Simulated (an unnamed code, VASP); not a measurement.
# Ge (Germanium): VASP beside the unnamed code, part 2 of 4

Aim: how closely do two programs agree when they are given the same cell, functional and k mesh? The cell is taken from a series of runs on this material, whose earlier steps may have relaxed, scaled, displaced or heated it; both programs get it as it stands.

VASP 6.6.1 and the unnamed code.

So far. Step 2 (VASP: single point, r2SCAN, spin-orbit coupling, pair 1): The run ends at a pressure of 2.38 GPa, with forces up to 0.0054 eV/Å.

## Step 3: unnamed code: single point, r2SCAN, spin-orbit coupling, pair 1

Level of this step: the unnamed code beside VASP: Kohn-Sham DFT, plane waves, r2SCAN, spin-orbit coupling (unnamed code).

The unnamed code runs on its PAW fully relativistic soft_1 files.

The same cell, functional, mesh and smearing now go to the unnamed code, which takes its cutoff from its data sets.

input.yaml reads:

```yaml
crystal:
  lattice:
    - [0.0510669667, 2.8300094161, 2.8300094161]
    - [2.8300094161, 0.0510669667, 2.8300094161]
    - [2.8300094161, 2.8300094161, 0.0510669667]
  atoms:
    - { symbol: Ge, position: [0.5011323326, 0.5011323326, 0.5011323326] }
    - { symbol: Ge, position: [0.7488676674, 0.7488676674, 0.7488676674] }
kpoints:
  mp_grid: { grid: [8, 8, 8] }
hamiltonian:
  xc: r2scan
  pseudopotentials: { kind: paw_fr, paw: { folder: soft_1 } }
scf:
  occupations: { method: gaussian, width: 0.01 }
  n_extra_bands: 16
output:
  eigenvalues: true
  eigenstates:
    kpoints:
      - [0.0, 0.0, 0.0]
      - [6.502e-05, 0.00360328, 0.00360328]
      - [0.00360328, 6.502e-05, 0.00360328]
      - [0.00360328, 0.00360328, 6.502e-05]
      - [0.00259388, 0.00259388, 0.005095807]
      - [-0.002501927, 0.002501927, 0.0]
      - [0.00259388, 0.005095807, 0.00259388]
      - [-0.002501927, 0.0, 0.002501927]
      - [0.005095807, 0.00259388, 0.00259388]
      - [0.0, -0.002501927, 0.002501927]
      - [0.004198249, 0.004198249, 0.004198249]
      - [3.754e-05, 3.754e-05, 0.00412317]
      - [3.754e-05, 0.00412317, 3.754e-05]
      - [0.00412317, 3.754e-05, 3.754e-05]
      - [-6.502e-05, -0.00360328, -0.00360328]
      - [-0.00360328, -6.502e-05, -0.00360328]
      - [-0.00360328, -0.00360328, -6.502e-05]
      - [-0.00259388, -0.00259388, -0.005095807]
      - [0.002501927, -0.002501927, 0.0]
      - [-0.00259388, -0.005095807, -0.00259388]
      - [0.002501927, 0.0, -0.002501927]
      - [-0.005095807, -0.00259388, -0.00259388]
      - [0.0, 0.002501927, -0.002501927]
      - [-0.004198249, -0.004198249, -0.004198249]
      - [-3.754e-05, -3.754e-05, -0.00412317]
      - [-3.754e-05, -0.00412317, -3.754e-05]
      - [-0.00412317, -3.754e-05, -3.754e-05]
      - [0.000243827, 0.0135123, 0.0135123]
      - [0.0135123, 0.000243827, 0.0135123]
      - [0.0135123, 0.0135123, 0.000243827]
      - [0.00972705, 0.00972705, 0.019109277]
      - [-0.009382227, 0.009382227, 0.0]
      - [0.00972705, 0.019109277, 0.00972705]
      - [-0.009382227, 0.0, 0.009382227]
      - [0.019109277, 0.00972705, 0.00972705]
      - [0.0, -0.009382227, 0.009382227]
      - [0.015743433, 0.015743433, 0.015743433]
      - [0.000140773, 0.000140773, 0.015461886]
      - [0.000140773, 0.015461886, 0.000140773]
      - [0.015461886, 0.000140773, 0.000140773]
      - [-0.000243827, -0.0135123, -0.0135123]
      - [-0.0135123, -0.000243827, -0.0135123]
      - [-0.0135123, -0.0135123, -0.000243827]
      - [-0.00972705, -0.00972705, -0.019109277]
      - [0.009382227, -0.009382227, 0.0]
      - [-0.00972705, -0.019109277, -0.00972705]
      - [0.009382227, 0.0, -0.009382227]
      - [-0.019109277, -0.00972705, -0.00972705]
      - [0.0, 0.009382227, -0.009382227]
      - [-0.015743433, -0.015743433, -0.015743433]
      - [-0.000140773, -0.000140773, -0.015461886]
      - [-0.000140773, -0.015461886, -0.000140773]
      - [-0.015461886, -0.000140773, -0.000140773]
      - [0.0, 0.5, 0.0]
      - [6.502e-05, 0.50360328, 0.00360328]
      - [0.00360328, 0.50006502, 0.00360328]
      - [0.00360328, 0.50360328, 6.502e-05]
      - [0.00259388, 0.50259388, 0.005095807]
      - [-0.002501927, 0.502501927, 0.0]
      - [0.00259388, 0.505095807, 0.00259388]
      - [-0.002501927, 0.5, 0.002501927]
      - [0.005095807, 0.50259388, 0.00259388]
      - [0.0, 0.497498073, 0.002501927]
      - [0.004198249, 0.504198249, 0.004198249]
      - [3.754e-05, 0.50003754, 0.00412317]
      - [3.754e-05, 0.50412317, 3.754e-05]
      - [0.00412317, 0.50003754, 3.754e-05]
      - [-6.502e-05, 0.49639672, -0.00360328]
      - [-0.00360328, 0.49993498, -0.00360328]
      - [-0.00360328, 0.49639672, -6.502e-05]
      - [-0.00259388, 0.49740612, -0.005095807]
      - [0.002501927, 0.497498073, 0.0]
      - [-0.00259388, 0.494904193, -0.00259388]
      - [0.002501927, 0.5, -0.002501927]
      - [-0.005095807, 0.49740612, -0.00259388]
      - [0.0, 0.502501927, -0.002501927]
      - [-0.004198249, 0.495801751, -0.004198249]
      - [-3.754e-05, 0.49996246, -0.00412317]
      - [-3.754e-05, 0.49587683, -3.754e-05]
      - [-0.00412317, 0.49996246, -3.754e-05]
      - [0.000243827, 0.5135123, 0.0135123]
      - [0.0135123, 0.500243827, 0.0135123]
      - [0.0135123, 0.5135123, 0.000243827]
      - [0.00972705, 0.50972705, 0.019109277]
      - [-0.009382227, 0.509382227, 0.0]
      - [0.00972705, 0.519109277, 0.00972705]
      - [-0.009382227, 0.5, 0.009382227]
      - [0.019109277, 0.50972705, 0.00972705]
      - [0.0, 0.490617773, 0.009382227]
      - [0.015743433, 0.515743433, 0.015743433]
      - [0.000140773, 0.500140773, 0.015461886]
      - [0.000140773, 0.515461886, 0.000140773]
      - [0.015461886, 0.500140773, 0.000140773]
      - [-0.000243827, 0.4864877, -0.0135123]
      - [-0.0135123, 0.499756173, -0.0135123]
      - [-0.0135123, 0.4864877, -0.000243827]
      - [-0.00972705, 0.49027295, -0.019109277]
      - [0.009382227, 0.490617773, 0.0]
      - [-0.00972705, 0.480890723, -0.00972705]
      - [0.009382227, 0.5, -0.009382227]
      - [-0.019109277, 0.49027295, -0.00972705]
      - [0.0, 0.509382227, -0.009382227]
      - [-0.015743433, 0.484256567, -0.015743433]
      - [-0.000140773, 0.499859227, -0.015461886]
      - [-0.000140773, 0.484538114, -0.000140773]
      - [-0.015461886, 0.499859227, -0.000140773]
      - [0.5, 0.5, 0.5]
      - [0.50006502, 0.50360328, 0.50360328]
      - [0.50360328, 0.50006502, 0.50360328]
      - [0.50360328, 0.50360328, 0.50006502]
      - [0.50259388, 0.50259388, 0.505095807]
      - [0.497498073, 0.502501927, 0.5]
      - [0.50259388, 0.505095807, 0.50259388]
      - [0.497498073, 0.5, 0.502501927]
      - [0.505095807, 0.50259388, 0.50259388]
      - [0.5, 0.497498073, 0.502501927]
      - [0.504198249, 0.504198249, 0.504198249]
      - [0.50003754, 0.50003754, 0.50412317]
      - [0.50003754, 0.50412317, 0.50003754]
      - [0.50412317, 0.50003754, 0.50003754]
      - [0.49993498, 0.49639672, 0.49639672]
      - [0.49639672, 0.49993498, 0.49639672]
      - [0.49639672, 0.49639672, 0.49993498]
      - [0.49740612, 0.49740612, 0.494904193]
      - [0.502501927, 0.497498073, 0.5]
      - [0.49740612, 0.494904193, 0.49740612]
      - [0.502501927, 0.5, 0.497498073]
      - [0.494904193, 0.49740612, 0.49740612]
      - [0.5, 0.502501927, 0.497498073]
      - [0.495801751, 0.495801751, 0.495801751]
      - [0.49996246, 0.49996246, 0.49587683]
      - [0.49996246, 0.49587683, 0.49996246]
      - [0.49587683, 0.49996246, 0.49996246]
      - [0.500243827, 0.5135123, 0.5135123]
      - [0.5135123, 0.500243827, 0.5135123]
      - [0.5135123, 0.5135123, 0.500243827]
      - [0.50972705, 0.50972705, 0.519109277]
      - [0.490617773, 0.509382227, 0.5]
      - [0.50972705, 0.519109277, 0.50972705]
      - [0.490617773, 0.5, 0.509382227]
      - [0.519109277, 0.50972705, 0.50972705]
      - [0.5, 0.490617773, 0.509382227]
      - [0.515743433, 0.515743433, 0.515743433]
      - [0.500140773, 0.500140773, 0.515461886]
      - [0.500140773, 0.515461886, 0.500140773]
      - [0.515461886, 0.500140773, 0.500140773]
      - [0.499756173, 0.4864877, 0.4864877]
      - [0.4864877, 0.499756173, 0.4864877]
      - [0.4864877, 0.4864877, 0.499756173]
      - [0.49027295, 0.49027295, 0.480890723]
      - [0.509382227, 0.490617773, 0.5]
      - [0.49027295, 0.480890723, 0.49027295]
      - [0.509382227, 0.5, 0.490617773]
      - [0.480890723, 0.49027295, 0.49027295]
      - [0.5, 0.509382227, 0.490617773]
      - [0.484256567, 0.484256567, 0.484256567]
      - [0.499859227, 0.499859227, 0.484538114]
      - [0.499859227, 0.484538114, 0.499859227]
      - [0.484538114, 0.499859227, 0.499859227]
      - [-0.00086752, 0.410276009, 0.410276009]
      - [-0.0008025, 0.413879289, 0.413879289]
      - [0.00273576, 0.41034103, 0.413879289]
      - [0.00273576, 0.413879289, 0.41034103]
      - [0.00172636, 0.412869889, 0.415371817]
      - [-0.003369448, 0.412777936, 0.410276009]
      - [0.00172636, 0.415371817, 0.412869889]
      - [-0.003369448, 0.410276009, 0.412777936]
      - [0.004228287, 0.412869889, 0.412869889]
      - [-0.00086752, 0.407774082, 0.412777936]
      - [0.003330729, 0.414474258, 0.414474258]
      - [-0.000829981, 0.410313549, 0.414399179]
      - [-0.000829981, 0.414399179, 0.410313549]
      - [0.003255649, 0.410313549, 0.410313549]
      - [-0.000932541, 0.406672729, 0.406672729]
      - [-0.0044708, 0.410210989, 0.406672729]
      - [-0.0044708, 0.406672729, 0.410210989]
      - [-0.0034614, 0.407682129, 0.405180202]
      - [0.001634407, 0.407774082, 0.410276009]
      - [-0.0034614, 0.405180202, 0.407682129]
      - [0.001634407, 0.410276009, 0.407774082]
      - [-0.005963328, 0.407682129, 0.407682129]
      - [-0.00086752, 0.412777936, 0.407774082]
      - [-0.005065769, 0.40607776, 0.40607776]
      - [-0.00090506, 0.41023847, 0.40615284]
      - [-0.00090506, 0.40615284, 0.41023847]
      - [-0.00499069, 0.41023847, 0.41023847]
      - [-0.000623694, 0.423788309, 0.423788309]
      - [0.012644779, 0.410519836, 0.423788309]
      - [0.012644779, 0.423788309, 0.410519836]
      - [0.00885953, 0.42000306, 0.429385287]
      - [-0.010249747, 0.419658236, 0.410276009]
      - [0.00885953, 0.429385287, 0.42000306]
      - [-0.010249747, 0.410276009, 0.419658236]
      - [0.018241757, 0.42000306, 0.42000306]
      - [-0.00086752, 0.400893782, 0.419658236]
      - [0.014875913, 0.426019442, 0.426019442]
      - [-0.000726747, 0.410416783, 0.425737895]
      - [-0.000726747, 0.425737895, 0.410416783]
      - [0.014594366, 0.410416783, 0.410416783]
      - [-0.001111347, 0.39676371, 0.39676371]
      - [-0.01437982, 0.410032182, 0.39676371]
      - [-0.01437982, 0.39676371, 0.410032182]
      - [-0.010594571, 0.400548959, 0.391166732]
      - [0.008514707, 0.400893782, 0.410276009]
      - [-0.010594571, 0.391166732, 0.400548959]
      - [0.008514707, 0.410276009, 0.400893782]
      - [-0.019976798, 0.400548959, 0.400548959]
      - [-0.00086752, 0.419658236, 0.400893782]
      - [-0.016610953, 0.394532576, 0.394532576]
      - [-0.001008294, 0.410135236, 0.394814123]
      - [-0.001008294, 0.394814123, 0.410135236]
      - [-0.016329407, 0.410135236, 0.410135236]
      - [0.0, 0.0, 0.0]
      - [6.502e-05, 0.00360328, 0.00360328]
      - [0.00360328, 6.502e-05, 0.00360328]
      - [0.00360328, 0.00360328, 6.502e-05]
      - [0.00259388, 0.00259388, 0.005095807]
      - [-0.002501927, 0.002501927, 0.0]
      - [0.00259388, 0.005095807, 0.00259388]
      - [-0.002501927, 0.0, 0.002501927]
      - [0.005095807, 0.00259388, 0.00259388]
      - [0.0, -0.002501927, 0.002501927]
      - [0.004198249, 0.004198249, 0.004198249]
      - [3.754e-05, 3.754e-05, 0.00412317]
      - [3.754e-05, 0.00412317, 3.754e-05]
      - [0.00412317, 3.754e-05, 3.754e-05]
      - [-6.502e-05, -0.00360328, -0.00360328]
      - [-0.00360328, -6.502e-05, -0.00360328]
      - [-0.00360328, -0.00360328, -6.502e-05]
      - [-0.00259388, -0.00259388, -0.005095807]
      - [0.002501927, -0.002501927, 0.0]
      - [-0.00259388, -0.005095807, -0.00259388]
      - [0.002501927, 0.0, -0.002501927]
      - [-0.005095807, -0.00259388, -0.00259388]
      - [0.0, 0.002501927, -0.002501927]
      - [-0.004198249, -0.004198249, -0.004198249]
      - [-3.754e-05, -3.754e-05, -0.00412317]
      - [-3.754e-05, -0.00412317, -3.754e-05]
      - [-0.00412317, -3.754e-05, -3.754e-05]
      - [0.000243827, 0.0135123, 0.0135123]
      - [0.0135123, 0.000243827, 0.0135123]
      - [0.0135123, 0.0135123, 0.000243827]
      - [0.00972705, 0.00972705, 0.019109277]
      - [-0.009382227, 0.009382227, 0.0]
      - [0.00972705, 0.019109277, 0.00972705]
      - [-0.009382227, 0.0, 0.009382227]
      - [0.019109277, 0.00972705, 0.00972705]
      - [0.0, -0.009382227, 0.009382227]
      - [0.015743433, 0.015743433, 0.015743433]
      - [0.000140773, 0.000140773, 0.015461886]
      - [0.000140773, 0.015461886, 0.000140773]
      - [0.015461886, 0.000140773, 0.000140773]
      - [-0.000243827, -0.0135123, -0.0135123]
      - [-0.0135123, -0.000243827, -0.0135123]
      - [-0.0135123, -0.0135123, -0.000243827]
      - [-0.00972705, -0.00972705, -0.019109277]
      - [0.009382227, -0.009382227, 0.0]
      - [-0.00972705, -0.019109277, -0.00972705]
      - [0.009382227, 0.0, -0.009382227]
      - [-0.019109277, -0.00972705, -0.00972705]
      - [0.0, 0.009382227, -0.009382227]
      - [-0.015743433, -0.015743433, -0.015743433]
      - [-0.000140773, -0.000140773, -0.015461886]
      - [-0.000140773, -0.015461886, -0.000140773]
      - [-0.015461886, -0.000140773, -0.000140773]
magnetization:
  noncollinear: true
  spin_orbit: true
checkpoint:
  read: start.run
  write: ck
  compress: false
  write_wavefunctions: false
  write_every: 100000
```

Command:

```console
$ dft run input.yaml --threads 4 --pin off --max-ram 9216MiB --backend cpu --events-out ev --progress --plain --runs-dir out
```

Numbers of over 12 decimals in the logs are rounded to 6 here.

What it wrote:

```text
scf.n_extra_bands = 16 over 28 filled bands (N_el = 28.0): the run solves 44 bands
Engine: dft, x86_64-unknown-linux-gnu
Pseudopotentials: kind: paw_fr
Pseudopotential: Ge, paw, valence charge 14, recommended cutoff 500 eV (meta_gga), soft_1/Ge.paw
Functional definition: r2SCAN
  parameter k0 = 0.174
  parameter k1 = 0.065
  parameter a1 = 4.9479
  exchange = r2scan_x(k0 = k0, k1 = k1, a1 = a1)
  correlation = r2scan_c
non-collinear run that drives no moment, with spin-orbit: no starting moment large enough to seed its density (crystal.atoms[].spin), no starting occupations that ask for one, no magnetisation constraint and no magnetic field, so the semilocal B_xc is pinned to zero
Crystal: 2 atoms, lattice volume = 44.104 Å³
Basis set: ecut = 500 eV, 1111 PW (Γ), exchange–correlation on 120×120×120 points (64 copies of the dense FFT grid, shifted against one another)
Bands: 44, of which v1, the nominal top of the filled ones, is band 28 counted from 1 (27 counted from 0)
Symmetry: 12 space group operations + 12 with time reversal
Magnetic group: BNS 166.98 (UNI 1328), of the structure as read, at distance tolerance 3.5e-5 Å
k-points: 65 of 512
Projection manifold: j_resolved (fully-relativistic pseudo-atomic orbitals)
Non-local potential: Ge, projectors of the file, resolved by j, l = 0: 2, l = 1: 4, l = 2: 6, l = 3: 2
PAW form: soft (Blöchl's): semilocal exchange-correlation on the pseudo side does not see the compensation charge
PAW frozen core: Ge, regenerated for the run's functional (the file was generated under x = pbe(κ = 0.804, μ = 0.219515), c = pbe(β = 0.066725))
PAW one-centre angular grid: Ge, 590 points (default); XC on 261 of its mesh's 2687 points in the sphere
Initial density: read from a saved state, or passed on in memory by an earlier SCF of this step, an earlier step, the calling program or the single point that the run made first
Initial wavefunctions: pseudopotential atomic-orbital guess
Functional: x = r2scan, c = r2scan; τ floored in thin density (d = 2e-4 eV/Å³)
iter 1 solved again at ethr=4.09e-7 eV; its pass at ethr=3.10e-3 eV (dr2=1.15e-4 eV) is discarded
SCF iter   1: F=—  HF=-8600.335131 eV  |F-HF|=—  |Δ(HF+E_count)|=         —  Δρ=9.34e-7  dr2=1.65e-10  dr2_τ=1.64e-12  dr2_m=0.00e0 (ungated)  ethr=4.09e-7  |M|=0.00e0 ∫|m|=0.00e0 μB  |m|>n=0.0e0 m-floor=0.0e0 τ_xc=0.0e0  β_m=0.30  ⟨swp⟩=4.5  Hψ=11023  notcnv=0
eigensolver tolerance schedule: the retry pair's looser diagonalisation over-reported the residual by 693651.08 of it (diagonalisation noise at an unbounded share of the residual, at the tolerance the schedule requests for it); recorded, not acted on — ethr = c·dr2/N_el stays at c = 1.0e-1
preconditioner: auto → none  [insulator: Δε(μ)=0.263 eV  Ē_g=27.873 eV  σ=0.010 eV  W_gap=1.00  n_scr=14 (ndim 8)  ℏωp=29.6 eV  f_vac=0.066  D(μ)=0.00/eV (n_scr^D=0)  ε∞_Penn≈2.1]
SCF iter   2: F=—  HF=-8600.335131 eV  |F-HF|=—  |Δ(HF+E_count)|=   4.08e-7  Δρ=4.23e-7  dr2=3.37e-11  dr2_τ=1.21e-12  dr2_m=0.00e0 (ungated)  ethr=1.00e-12  |M|=0.00e0 ∫|m|=0.00e0 μB  |m|>n=0.0e0 m-floor=0.0e0 τ_xc=0.0e0  β_m=0.28  ⟨swp⟩=6.0  Hψ=5428  notcnv=0
SCF iter   3: F=-8600.335131 eV  HF=-8600.335131 eV  |F-HF|=3.64e-12  |Δ(HF+E_count)|=  1.27e-11  Δρ=3.27e-7  dr2=1.81e-11  dr2_τ=9.75e-14  dr2_m=0.00e0 (ungated)  ethr=1.00e-12  |M|=0.00e0 ∫|m|=0.00e0 μB  |m|>n=0.0e0 m-floor=0.0e0 τ_xc=0.0e0  ⟨swp⟩=1.0  Hψ=3120  notcnv=0
SCF 1 converged in 3 iterations: F = -8600.335131 eV  dr2 = 1.81e-11
  greatest PAW one-centre occupation: 0.997 electrons in one spin orbital (limit 2), on the Ge atom at site 0 (counted from 0), in its partial waves of l = 2
NSCF: frozen V_eff on 265 k-points
SCF converged after 3 iterations
Magnetization: |M| = 0.0000 μB,  M = (+0.0000, +0.0000, +0.0000) μB
Absolute magnetization: 0.0000 μB (∫|m|)
  site 0: m = (+0.0000, +0.0000, +0.0000) μB, |m| = 0.0000 μB  (R = 1.00 Å)
  site 1: m = (+0.0000, +0.0000, +0.0000) μB, |m| = 0.0000 μB  (R = 1.00 Å)
Free energy (F): -8600.335131 eV
Harris-Foulkes:  -8600.335131 eV  (|F-HF|=3.64e-12)
Internal energy: -8600.335131 eV  (E = F + TS)
E sigma→0 (E₀):  -8600.335131 eV
Fermi energy:    9.018191 eV
--- Per-component energies (eV) ---
  E_band       = -310.200506
  E_kinetic    = 185.905174
  E_local      = -4464.603245  (includes V_loc(G=0)·N_el)
  E_nonlocal   = 437.564145
  E_hartree    = 2133.966829
  E_xc         = -132.213491
  E_vxc        = -137.295811  (∫ρ·V_xc dr)
  E_paw        = -4047.978628  (= ΣΔE_a)
  E_vpaw       = -606.868188  (= ΣTr[D̂ρ^β])
  E_aug_tail   = -0.000009  (compensation charges beyond the density's cutoff)
  E_vtau       = 7.163867  (kinetic-family band-sum trace: ∫τ·v_τ [+ j·A + Jᵃ·Aᵃ] dr)
  E_ewald      = -2710.836072
  E_core_change = -2.139835  (= ΣΔE_core)
  E_smearing   = -0.000000  (= −TS)
  E_closure    = 0.000000  (closes the sum)
  Σ components = -8600.335131   (vs F -8600.335131, Δ=0.00e0)
--- Band table (eV; the first three rows and the last of 65) ---
  k-point 0: bands = [... 24 lower, 8.7674, 8.7674, 8.8870, 8.8870, 9.3456, 9.3456, 11.2699, 11.2699, ... 12 higher]
  k-point 1: bands = [... 24 lower, 8.1610, 8.1610, 8.4405, 8.4405, 10.0606, 10.0606, 11.7816, 11.7816, ... 12 higher]
  k-point 2: bands = [... 24 lower, 7.5722, 7.5722, 7.8218, 7.8218, 9.6638, 9.6638, 12.4743, 12.4743, ... 12 higher]
  k-point 64: bands = [... 24 lower, 7.2383, 7.2383, 7.4258, 7.4258, 9.5718, 9.5718, 12.7981, 12.7981, ... 12 higher]
```

The job ended after 42 s (4 threads of Intel Xeon at 2.70GHz, shared host; peak memory 0.96 GiB).

## Step 4: Differences

Known differences besides the potentials themselves: spin-orbit coupling enters by fully relativistic files in the unnamed code and inside the spheres in VASP; VASP keeps PBE cores, the unnamed code makes them for the functional; the cutoff is 500 eV in the unnamed code and 450 eV in VASP. Total energies have different zeros and are not compared.

Both answers:

| quantity | unnamed code | VASP | difference |
| --- | --- | --- | --- |
| gap on the k mesh (eV) | 0.263 | 0.237 | +0.026 |

A gap on the mesh is an upper bound, since the band edges may lie between its points.

[end of part 2 of 4]

[Lines on the potential files, build, host, timing and source positions are cut from VASP's logs without a mark.]

[Logs are printed without paths, hosts, clocks, repeated set-up lines and the standing remarks that a program may print on its own settings, such as how far it seeks lower states.]

[Hosts, paths, dates, database ids (printed as entryN), source tags and the programs' standing remarks are cut or masked in the printed files.]

[VASP runs that did not converge can be left out without a line of their own.]
